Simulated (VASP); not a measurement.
ScRu3 under changes of volume

One of the cells (14.977 Å³/atom); the others are scaled copies at fixed shape and fractional positions:

```xyz
4
Lattice="-1.9362 1.9362 3.9953 1.9362 -1.9362 3.9953 1.9362 1.9362 -3.9953" Properties=species:S:1:pos:R:3 pbc="T T T"
Ru    0.0000    0.0000    3.9953
Ru    1.9362    0.0000    1.9976
Ru    0.0000    1.9362    1.9976
Sc    0.0000    0.0000    0.0000
```

The cell comes from a database or a generator and needn't be the stable form of this composition.

- Program: VASP 6.6.1
- Functional: PBE
- Potentials or basis: VASP PAW PBE potentials, release 64 (Ru_pv, Sc_sv)
- Cutoff: 520 eV
- k mesh: 10 × 10 × 10
- Occupations: fermi-dirac, width 0.05 eV
- Spin: no spin polarisation

| volume (Å³/atom) | energy over the lowest point (meV/atom) | pressure (GPa) |
| --- | --- | --- |
| 14.366 | ? | ? |
| 14.672 | 9.52 | 7.3 |
| 14.977 | 0.00 | 2.7 |
| 15.589 | 5.36 | -5.3 |
| 15.894 | 18.57 | -8.6 |

Task: What does the run at 14.366 Å³/atom give?

Result: Energy over the lowest point 28.48 meV/atom; pressure 12.5 GPa.

Worked out: A Birch-Murnaghan fit of order 2 (a polynomial in V^(-2/3)) to the other rows has its minimum at 15.17 Å³/atom with B0 = V·E''(V) = 204 GPa at fixed shape and positions, which overstates the stiffness. It gives 28.29 meV/atom at 14.366 Å³/atom, against the run's 28.48, and -dE/dV = 12.4 GPa, against 12.5.

Energies are extrapolated to zero smearing.

Timing: 5 timed runs behind this (PBE equation of state; inputs of 4 atoms) took 7.6 to 12 min of wall time each (median 9.1 min), on one MPI rank of Intel Xeon Platinum 8175M (Skylake/Cascade Lake). Launch command: `mpirun -np 1 vasp_std > vasp.out`. The hosts were shared, so the times are rough.
